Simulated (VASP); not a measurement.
Here is a VASP 6.6.1 calculation.

INCAR

```
  PREC = Accurate
  ENCUT = 520
  EDIFF = 1E-7
  ISMEAR = 0
  SIGMA = 0.1
  LREAL = F
  LASPH = T
  NELM = 80
  ALGO = Fast
  ISIF = 2
  LWAVE = F
  LCHARG = F
  GGA = PE
  NBANDS = 34
```

File KPOINTS:

```
regular mesh
0
Gamma
  10 10 10
```

POSCAR

```
TlGa3
1.0
    4.3182294784      0.0000000000      0.0000000000
    0.0000000000      4.3182294784      0.0000000000
    0.0000000000      0.0000000000      4.3182294784
Ga Tl
3 1
Direct
    0.0000000000      0.5000000000      0.5000000000
    0.5000000000      0.0000000000      0.5000000000
    0.5000000000      0.5000000000      0.0000000000
    0.0000000000      0.0000000000      0.0000000000
```

Potentials or basis: VASP PAW PBE potentials, release 64 (Ga_d, Tl_d).

Command:

```console
$ cat potpaw_PBE.64/Ga_d/POTCAR potpaw_PBE.64/Tl_d/POTCAR > POTCAR
$ mpirun -np 1 vasp_std > vasp.out
```

(1) What does it give for the band gap on the k mesh?

(2) What does it give for the pressure?

## Answers

(1) none (metal or under the smearing width).

(2) 5.7 GPa.

Run time: the PBE single point behind this (4 atoms in its input) needed 3.5 min of wall time on one MPI rank of AMD EPYC 7R43 (Zen 3). The host was shared, so the time is rough.
